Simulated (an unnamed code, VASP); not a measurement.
**Si24HO47 (H_O) in two plane-wave programs**

One calculation is typed for both programs; each brings its own data sets. How far apart do they land? The cell is taken from a series of runs on this material, whose earlier steps may have relaxed, scaled, displaced or heated it; both programs get it as it stands.

Program: the unnamed code. Level of theory: plane waves, with VASP 6.6.1 beside it; r2SCAN. Results are calculated unless marked as measured.

## 1. The starting structure

The cell holds 72 atoms: 24 Si, 47 O and 1 H. Its edges and angles: a = 9.842 Å, b = 9.842 Å, c = 10.833 Å, α = 90.0°, β = 90.0°, γ = 120.0°. It derives from SiO2 (SiO2 (P3_121)). Nearest the centre at fractional (0.293, 0.428, 0.559): H72 at 0.18 Å, Si12 at 1.67 Å, Si4 at 1.71 Å, O45 at 2.41 Å, O25 at 2.54 Å, O30 at 2.58 Å, O32 at 2.58 Å, O46 at 2.59 Å.

Coordinates:

```xyz
72
Lattice="9.8422 0.0000 0.0000 -4.9211 8.5236 0.0000 0.0000 0.0000 10.8331" Properties=species:S:1:pos:R:3 pbc="T T T"
Si    1.3103    2.2699    0.0110
Si    8.6151    2.0489    3.6007
Si   -2.6283    8.5202    1.7944
Si    1.3387    2.1667    5.4002
Si    8.7003    1.9516    9.0384
Si   -2.5807    8.4810    7.2693
Si   -1.1542    6.5354   10.8177
Si    6.2181    6.2617    3.5952
Si   -0.1500    4.2850    1.7959
Si   -1.1173    6.5276    5.3436
Si    6.2181    6.2504    9.0458
Si   -0.1617    4.2540    7.2886
Si    6.2377    2.3056   10.8111
Si    3.7523    2.0131    3.5837
Si    7.2494    0.0333    1.7773
Si    6.1816    2.2797    5.4288
Si    3.7662    2.0157    9.0367
Si    7.2310    0.0024    7.2031
Si    3.7807    6.5444    0.0123
Si    1.3302    6.2944    3.5625
Si    4.7664    4.2780    1.7920
Si    3.7709    6.5432    5.4057
Si    1.3423    6.2802    9.0150
Si    4.7270    4.2791    7.2306
O     0.2163    1.8643    4.3335
O     0.7772    3.6603    0.6290
O    -1.0955    3.1422    2.4310
O     1.3594    1.1566    1.1779
O     3.1854    0.6237    2.9988
O     2.7297    2.5700    4.7498
O     0.3221    1.7544    9.6655
O    -1.0216    3.0319    7.8006
O     1.4169    1.1261    6.5941
O     3.2567    0.6136    8.4133
O     2.7714    2.5069   10.2089
O    -2.1456    6.0452    4.2101
O    -1.6774    7.9211    0.6287
O    -3.5692    7.3724    2.4230
O    -1.0827    5.4322    1.1595
O     0.7774    4.8922    2.9789
O     0.3277    6.8311    4.7188
O    -2.1386    6.0154    9.6373
O    -1.6492    7.8284    6.1245
O    -3.5686    7.3776    7.8837
O    -0.9577    5.2760    6.3928
O     0.8539    4.8574    8.3448
O     0.3036    6.7434   10.1521
O     5.1717    1.7499    4.2834
O     5.7091    3.6869    0.6186
O     3.8356    3.1105    2.4131
O     6.3227    1.1908    1.1458
O     8.1585    0.6406    2.9757
O     7.6165    2.5593    4.7514
O     5.2397    1.7984    9.6461
O     5.6579    3.6614    6.0650
O     3.7800    3.1281    7.8572
O     6.2998    1.1670    6.5941
O     8.1604    0.5836    8.3968
O     7.6958    2.5449   10.1472
O     2.7737    6.0409    4.2340
O     3.2751    7.9506    0.6180
O     1.3959    7.3880    2.3815
O     3.8150    5.4280    1.1797
O     5.6905    4.8708    2.9783
O     5.2427    6.7666    4.7838
O     2.7921    6.0456    9.6597
O     3.2543    7.9384    6.0320
O     1.3764    7.3587    7.8182
O     3.7942    5.4268    6.5815
O     5.6751    4.8793    8.3951
O     5.2541    6.7582   10.2306
H     0.8566    3.5234    6.1699
```

## 2. The unnamed code: single point, r2SCAN

The unnamed code runs on its PAW soft_1 files.

A single point takes one fixed geometry, so differences don't come from the geometry; what else differs is listed under the comparison.

input.yaml reads:

```yaml
crystal:
  checkpoint: "../qp1.relax.run"
  host: checkpoint
basis:
  ecutwfc: 500
  xc_grid: 2
hamiltonian:
  xc: r2scan
  pseudopotentials: { kind: paw, paw: { folder: soft_1 } }
kpoints:
  mp_grid: { grid: [2, 2, 2], shift: [0.5, 0.5, 0.5] }
scf:
  occupations: { method: fermi_dirac, width: 0.01 }
  max_iter: 60
output:
  forces: true
  eigenvalues: true
  charged_corrections: { defect_position: [0.293394, 0.427913, 0.558959] }
checkpoint:
  read: "../qp1.relax.run"
  write: "../qp1.point_neutral.run"
  compress: false
  write_wavefunctions: false
  write_every: 100000
magnetization:
  spin_polarized: true
  initial_magnetization: 1
  spin_locking: { lock_magnetization: hard }
```

The run is started by

```sh
dft run input.yaml --threads 8 --pin off --max-ram 22609MiB --backend cpu --events-out ev --progress --plain --runs-dir out
```

Numbers of over 12 decimals in the logs are rounded to 6 here.

The log of the run:

```text
Warning: This run holds its total moment fixed (magnetization.spin_locking.lock_magnetization: hard) and mixes its density by anderson or broyden (scf.mixing.algorithm, typed or taken by auto). Slabs with a fixed moment have converged under broyden above another state at the same moment, at the default mixing steps and at smaller ones, and under scf.lower_state_search: standard, light or off a state that such a mixer [...]
checkpoint.read: neither the saved density nor the saved orbitals are used: the state is of another total charge, and does not settle where this run's electrons and spins go. The run starts from its atoms. Which states do: the manual's quickstart, A charge series.
crystal.checkpoint: the structure is that of <dir>, a `relax` run, at its step 7: its result, under r2scan at a charge of 1 e; 72 atoms read, 0 with a starting moment; this deck's charge is 0 e; no density is read with it (checkpoint.read); crystal.structure_sha256 for this input is
Engine: dft, aarch64-unknown-linux-gnu
Pseudopotentials: kind: paw
Pseudopotential: Si, paw, valence charge 4, recommended cutoff 500 eV (meta_gga), soft_1/Si.paw
Pseudopotential: O, paw, valence charge 6, recommended cutoff 500 eV (meta_gga), soft_1/O.paw
Pseudopotential: H, paw, valence charge 1, recommended cutoff 500 eV (meta_gga), soft_1/H.paw
Functional definition: r2SCAN
  parameter k0 = 0.174
  parameter k1 = 0.065
  parameter a1 = 4.9479
  exchange = r2scan_x(k0 = k0, k1 = k1, a1 = a1)
  correlation = r2scan_c
Crystal: 72 atoms, lattice volume = 908.797 Å³
Basis set: ecut = 500 eV, 23025 PW (Γ), exchange–correlation on 144×144×160 points (8 copies of the dense FFT grid, shifted against one another)
Bands: 262, of which v1, the nominal top of the filled ones, is band 190 counted from 1 (189 counted from 0)
Symmetry: 1 space group operations
Space group: P1 (ITA 1), of the structure as read, at distance tolerance 9.7e-5 Å
Magnetic group: BNS 1.1 (UNI 1), of the structure as read, at distance tolerance 9.7e-5 Å
k-points: 4 of 8 (time reversal used)
Non-local potential: Si, projectors of the file, l = 0: 2, l = 1: 2, l = 2: 1
Non-local potential: O, projectors of the file, l = 0: 2, l = 1: 2, l = 2: 1
Non-local potential: H, projectors of the file, l = 0: 2, l = 1: 1
PAW form: soft (Blöchl's): semilocal exchange-correlation on the pseudo side does not see the compensation charge
PAW frozen core: Si, regenerated for the run's functional (the file was generated under x = pbe(κ = 0.804, μ = 0.219515), c = pbe(β = 0.066725))
PAW frozen core: O, regenerated for the run's functional (the file was generated under x = pbe(κ = 0.804, μ = 0.219515), c = pbe(β = 0.066725))
PAW one-centre angular grid: Si, 302 points (default); XC on 160 Gauss nodes
PAW one-centre angular grid: O, 302 points (default); XC on 160 Gauss nodes
PAW one-centre angular grid: H, 302 points (default); XC on 160 Gauss nodes
Initial density: superposition of atomic densities (chi_scale 0.1, normalization cell, long waves kept (reshape's long-wave potential 0.21 eV rms))
Starting moments: Σ|m| = 1 μB on 72 of 72 sites
Initial wavefunctions: pseudopotential atomic-orbital guess
Functional: x = r2scan, c = r2scan; τ floored in thin density (d = 2e-4 eV/Å³)
SCF iter   1: F=—  HF=-42192.529481 eV  |F-HF|=—  |Δ(HF+E_count)|=         —  Δρ=6.50e-2 (↑6.43e-2 ↓6.50e-2)  dr2=1.39e2  dr2_τ=4.00e0  dr2_m=1.60e-1  M=1.000 μB ∫|m|=1.036 μB  β_m=1.20  ethr=3.10e-3  ⟨swp⟩=6.0  Hψ=9408  notcnv=0  defer=270
preconditioner: auto → Resta (q_TF=auto, 2.358 Å⁻¹)  ε∞=2.9  [insulator: Δε(μ)=1.539 eV  Ē_g=15.138 eV  σ=0.010 eV  W_gap=1.00  n_scr=212 (ndim 8)  ℏωp=20.8 eV  f_vac=0.004  D(μ)=0.00/eV (n_scr^D=0)  ε∞_Penn≈2.9]
spin=Collinear: Resta preconditioning applied to the charge; magnetization (m = ρ↑ − ρ↓) channel mixes plain (no charge-response kernel on spin).
SCF iter   2: F=—  HF=-42166.010569 eV  |F-HF|=—  |Δ(HF+E_count)|=    2.65e1  Δρ=3.22e-2 (↑3.22e-2 ↓3.22e-2)  dr2=3.68e1  dr2_τ=4.07e-1  dr2_m=4.55e-3  M=1.000 μB ∫|m|=1.126 μB  β_m=1.20  ethr=3.10e-3  ⟨swp⟩=3.0  Hψ=4023  notcnv=0  defer=533  κ⁻¹=1.0e0(r=1)
SCF iter   3: F=—  HF=-42163.155316 eV  |F-HF|=—  |Δ(HF+E_count)|=    2.86e0  Δρ=1.62e-2 (↑1.62e-2 ↓1.62e-2)  dr2=5.22e0  dr2_τ=8.50e-2  dr2_m=2.69e-3  M=1.000 μB ∫|m|=1.146 μB  β_m=1.20  ethr=3.10e-3  ⟨swp⟩=3.1  Hψ=3498  notcnv=0  defer=540  κ⁻¹=5.1e-2(r=2)
[...]
k-point 1 ↑: bands = [... 186 lower, 1.8502, 1.8852, 1.9995, 8.3034, 9.3047, 9.9835, 10.1316, 10.2697, ... 68 higher]
  k-point 2 ↑: bands = [... 186 lower, 1.8356, 1.8760, 2.0032, 8.2968, 8.9168, 9.9857, 10.3485, 10.6129, ... 68 higher]
  k-point 3 ↓: bands = [... 186 lower, 1.8660, 1.9275, 2.1319, 8.8739, 9.8919, 10.0233, 10.3879, 10.7253, ... 68 higher]
```

Run time: 2.7 min. Hardware: 8 threads of Arm Neoverse V2, shared host; peak memory 10 GiB.

## 3. VASP: single point, r2SCAN

The same cell, functional, mesh and smearing now go to VASP, with its own data sets.

Lines of VASP's logs that name or quote its potential files are left out.

INCAR reads:

```
SYSTEM = Si24HO47
PREC = Accurate
ENCUT = 580
EDIFF = 1E-06
NELM = 200
ISMEAR = -1
SIGMA = 0.01
LREAL = Auto
ALGO = Normal
METAGGA = R2SCAN
LASPH = .TRUE.
NBANDS = 239
ISPIN = 2
MAGMOM = 0 0 0 0.06 0 0 0 0 0 0 0 0.07 0 0 0 0 0 0 0 0 0 0 0 0 0.02 0 0 0 0 0.02 0 0.02 0.02 0 0 0 0 0 0 0 0 0 0 0 0.03 0.03 0 0 0 0 0 0 0 0 0 0 0 0 0 0 0 0 0 0 0 0 0 0 0 0 0 0.04
LORBIT = 11
LWAVE = .FALSE.
LCHARG = .FALSE.
ISIF = 2
ISYM = 0
NUPDOWN = 1
GGA_COMPAT = .FALSE.
LMIXTAU = .TRUE.
```

POSCAR reads:

```
Si24HO47
1.0
    9.8422041343      0.0000000000      0.0000000000
   -4.9211020672      8.5235988096      0.0000000000
    0.0000000000      0.0000000000     10.8330695259
Si O H
24 47 1
Direct
    0.2662890330      0.2663084308      0.0010107959
    0.9955112790      0.2403793803      0.3323772074
    0.2327573392      0.9996059938      0.1656400672
    0.2631153401      0.2541954350      0.4984892713
    0.9984583277      0.2289644137      0.8343373735
    0.2352954072      0.9950050754      0.6710331357
    0.2660991204      0.7667446190      0.9985825566
    0.9990928963      0.7346316618      0.3318705345
    0.2361169805      0.5027216793      0.1657779505
    0.2693878198      0.7658237210      0.4932695476
    0.9984281444      0.7333068789      0.8350185597
    0.2331068264      0.4990821890      0.6728065321
    0.7690233435      0.2705000833      0.9979717924
    0.4993330674      0.2361826306      0.3308157272
    0.7385157932      0.0039093168      0.1640611310
    0.7617952582      0.2674572408      0.5011331096
    0.5009009463      0.2364889337      0.8341730139
    0.7348367267      0.0002780615      0.6649144157
    0.7680306298      0.7678033239      0.0011313774
    0.5043799709      0.7384618057      0.3288569016
    0.7352363212      0.5019047784      0.1654230506
    0.7669604075      0.7676542405      0.4990032974
    0.5047840460      0.7368022167      0.8321708112
    0.7312891416      0.5020238820      0.6674536251
    0.1313370784      0.2187263981      0.4000288735
    0.2936857581      0.4294298225      0.0580604811
    0.0730156409      0.3686422949      0.2244052745
    0.2059639721      0.1356975822      0.1087338361
    0.3602293879      0.0731738226      0.2768221850
    0.4281008609      0.3015180653      0.4384548012
    0.1356411303      0.2058312770      0.8922247203
    0.0740548393      0.3557081587      0.7200728403
    0.2100159169      0.1321181264      0.6087014958
    0.3668865590      0.0719863794      0.7766340800
    0.4286418278      0.2941170979      0.9423802337
    0.1366148151      0.7092261667      0.3886306087
    0.2942294817      0.9293160656      0.0580312426
    0.0698232315      0.8649401445      0.2236660391
    0.2086520559      0.6373073278      0.1070322273
    0.3659631505      0.5739544446      0.2749785547
    0.4340133714      0.8014362741      0.4355918298
    0.1355753312      0.7057380591      0.8896196277
    0.2916588348      0.9184358676      0.5653541854
    0.0701954775      0.8655442792      0.7277462778
    0.2121847120      0.6189856952      0.5901190938
    0.3717014346      0.5698824059      0.7703042758
    0.4264216965      0.7911421310      0.9371386277
    0.6281113180      0.2052951865      0.3954022372
    0.7963403151      0.4325547476      0.0571045239
    0.5721736073      0.3649258738      0.2227571840
    0.7122604024      0.1397028780      0.1057696497
    0.8665067133      0.0751544967      0.2746835077
    0.9239906751      0.3002581128      0.4385999889
    0.6378707850      0.2109962548      0.8904286883
    0.7896448646      0.4295576304      0.5598636409
    0.5675598893      0.3669919287      0.7252964743
    0.7085360903      0.1369151884      0.6086964057
    0.8633513671      0.0684648806      0.7751040720
    0.9312018717      0.2985683552      0.9366910994
    0.6361759878      0.7087234462      0.3908368267
    0.7991447371      0.9327740697      0.0570453797
    0.5752157124      0.8667736381      0.2198398501
    0.7060278268      0.6368219069      0.1088958061
    0.8638957781      0.5714545565      0.2749272052
    0.9296092396      0.7938695343      0.4415916802
    0.6383239988      0.7092787382      0.8916900806
    0.7963192034      0.9313468217      0.5568107254
    0.5715167635      0.8633360262      0.7216967241
    0.7038479005      0.6366837798      0.6075412933
    0.8628334956      0.5724490622      0.7749530938
    0.9302727918      0.7928796181      0.9443888749
    0.2937126950      0.4133673772      0.5695437592
```

KPOINTS reads:

```
Points of the shifted mesh
8
Reciprocal
 0.2500000000  0.2500000000  0.2500000000 1
 0.2500000000  0.2500000000  0.7500000000 1
 0.2500000000  0.7500000000  0.2500000000 1
 0.2500000000  0.7500000000  0.7500000000 1
 0.7500000000  0.2500000000  0.2500000000 1
 0.7500000000  0.2500000000  0.7500000000 1
 0.7500000000  0.7500000000  0.2500000000 1
 0.7500000000  0.7500000000  0.7500000000 1
```

PAW data sets: Si, O and H (PBE family, release 64).

The run is started by

```sh
export OMP_NUM_THREADS=3
mpirun -np 1 vasp_std
```

The log of the run:

```text
[banner, memory and clock lines left out]
running    1 mpi-ranks, on    1 nodes
[...]
Offloading initialized ...    1 GPUs detected
[...]
|                                                                             |
|               ----> ADVICE to this user running VASP <----                  |
|                                                                             |
|     You enforced a specific xc type in the INCAR file but a different       |
|     [... a line on the potential file left out ...]
|     I HOPE YOU KNOW WHAT YOU ARE DOING!                                     |
|                                                                             |

 LDA part: xc-table for (None), standard interpolation
 POSCAR, INCAR and KPOINTS ok, starting setup
[...]
entering main loop
       N       E                     dE             d eps       ncg     rms          rms(c)
DAV:   1     0.240959599670E+04    0.24096E+04   -0.21550E+05  7736   0.163E+03
DAV:   2    -0.671946957033E+03   -0.30815E+04   -0.30123E+04  9168   0.361E+02
DAV:   3    -0.887901522280E+03   -0.21595E+03   -0.21478E+03  9200   0.100E+02
DAV:   4    -0.891315495526E+03   -0.34140E+01   -0.34005E+01  9144   0.132E+01
[...]
DAV:  16    -0.704690508824E+03    0.66893E-05   -0.34925E-05  9328   0.229E-02    0.691E-03
DAV:  17    -0.704690507599E+03    0.12254E-05   -0.11349E-05  9200   0.130E-02    0.612E-03
DAV:  18    -0.704690507766E+03   -0.16703E-06   -0.15687E-06  6552   0.386E-03
   1 F= -.70469051E+03 E0= -.70469051E+03  d E =-.540968E-14  mag=     1.0000
```

OUTCAR, selected parts (step 3):

```text
  FREE ENERGIE OF THE ION-ELECTRON SYSTEM (eV)
  ---------------------------------------------------
  free  energy   TOTEN  =      -704.6905077658 eV

  energy  without entropy=     -704.6905077658  energy(sigma->0) =     -704.69050777

 magnetization (x)
# of ion       s       p       d       tot
------------------------------------------
    1        0.000   0.000   0.000   0.000
    2        0.001   0.002   0.000   0.003
    3        0.000   0.000   0.000   0.001
    4        0.090   0.099   0.000   0.189
    5        0.002   0.002   0.000   0.004
    6        0.003   0.003   0.000   0.006
    7        0.000   0.000   0.000   0.000
    8        0.000   0.000   0.000   0.000
    9        0.000   0.000   0.000   0.000
   10        0.002   0.002   0.000   0.004
   11        0.000   0.000   0.000   0.001
   12        0.093   0.102   0.000   0.195
   13        0.000   0.000   0.000   0.000
[...]
--------------------------------------------------
tot          0.250   0.333   0.000   0.583

[... 2 further parts left out ...]
[key lines of the parts left out:]
E-fermi :   1.0772
```

The run ends at a pressure of 1.27 GPa, with forces up to 2.9 eV/Å.

## 4. Differences

Known differences besides the potentials themselves: VASP starts from the moments at which the unnamed code ended; VASP keeps PBE cores, the unnamed code makes them for the functional; the cutoff is 500 eV in the unnamed code and 580 eV in VASP (PREC = Accurate, projectors in real space); site moments are counted in spheres of each program's own size. Total energies have different zeros and are not compared.

Compared:

```tsv
quantity	unnamed code	VASP	difference
total moment, fixed by the input (μB)	1.00	1.00	0.00
moment on Si12 (μB)	0.07	0.20	-0.13
moment on Si4 (μB)	0.07	0.19	-0.12
```

Forces on 8 of the 72 atoms, those with the largest forces and the largest differences (eV/Å; atoms numbered as in POSCAR):

```tsv
atom	unnamed code x, y, z	VASP x, y, z
Si2	1.182, -0.023, 0.840	1.216, -0.034, 0.858
Si4	-0.374, 2.273, 0.773	-0.429, 2.344, 0.820
Si12	1.816, -0.515, -1.777	1.840, -0.568, -1.847
O25	-1.350, -1.073, -1.706	-1.357, -1.077, -1.718
O30	2.089, -0.723, -1.594	2.117, -0.734, -1.612
O32	-1.377, -1.165, 1.461	-1.388, -1.171, 1.483
O45	-1.735, 1.984, -0.654	-1.745, 2.016, -0.658
O46	0.612, 1.604, 2.244	0.609, 1.628, 2.272
```

The forces differ by 13 meV/Å r.m.s., which is 2.3 % of the r.m.s. force of 0.569 eV/Å (both taken over all components). The two runs ended with unlike total or site moments, perhaps in different magnetic states; the other differences may follow from that, so they don't measure the programs' precision.

## 5. Outcome

```json
{
 "difference in moment on Si12 (single point, r2SCAN)": "-0.13 μB"
}
```

What this shows: The difference in moment on Si12 is -0.13 μB (single point, r2SCAN). The runs of the single point, r2SCAN pair ended with unlike moments, so it says little about numerical agreement. What causes the difference of the single point, r2SCAN pair stays open here. How closely two codes agree says nothing of how well the functional describes the real material.

[Lines on the potential files, build, host, timing and source positions are cut from VASP's logs without a mark.]

[Logs are printed without paths, hosts, clocks, repeated set-up lines and the standing remarks that a program may print on its own settings, such as how far it seeks lower states.]

[Hosts, paths, dates, database ids (printed as entryN), source tags and the programs' standing remarks are cut or masked in the printed files.]

[VASP runs that did not converge can be left out without a line of their own.]
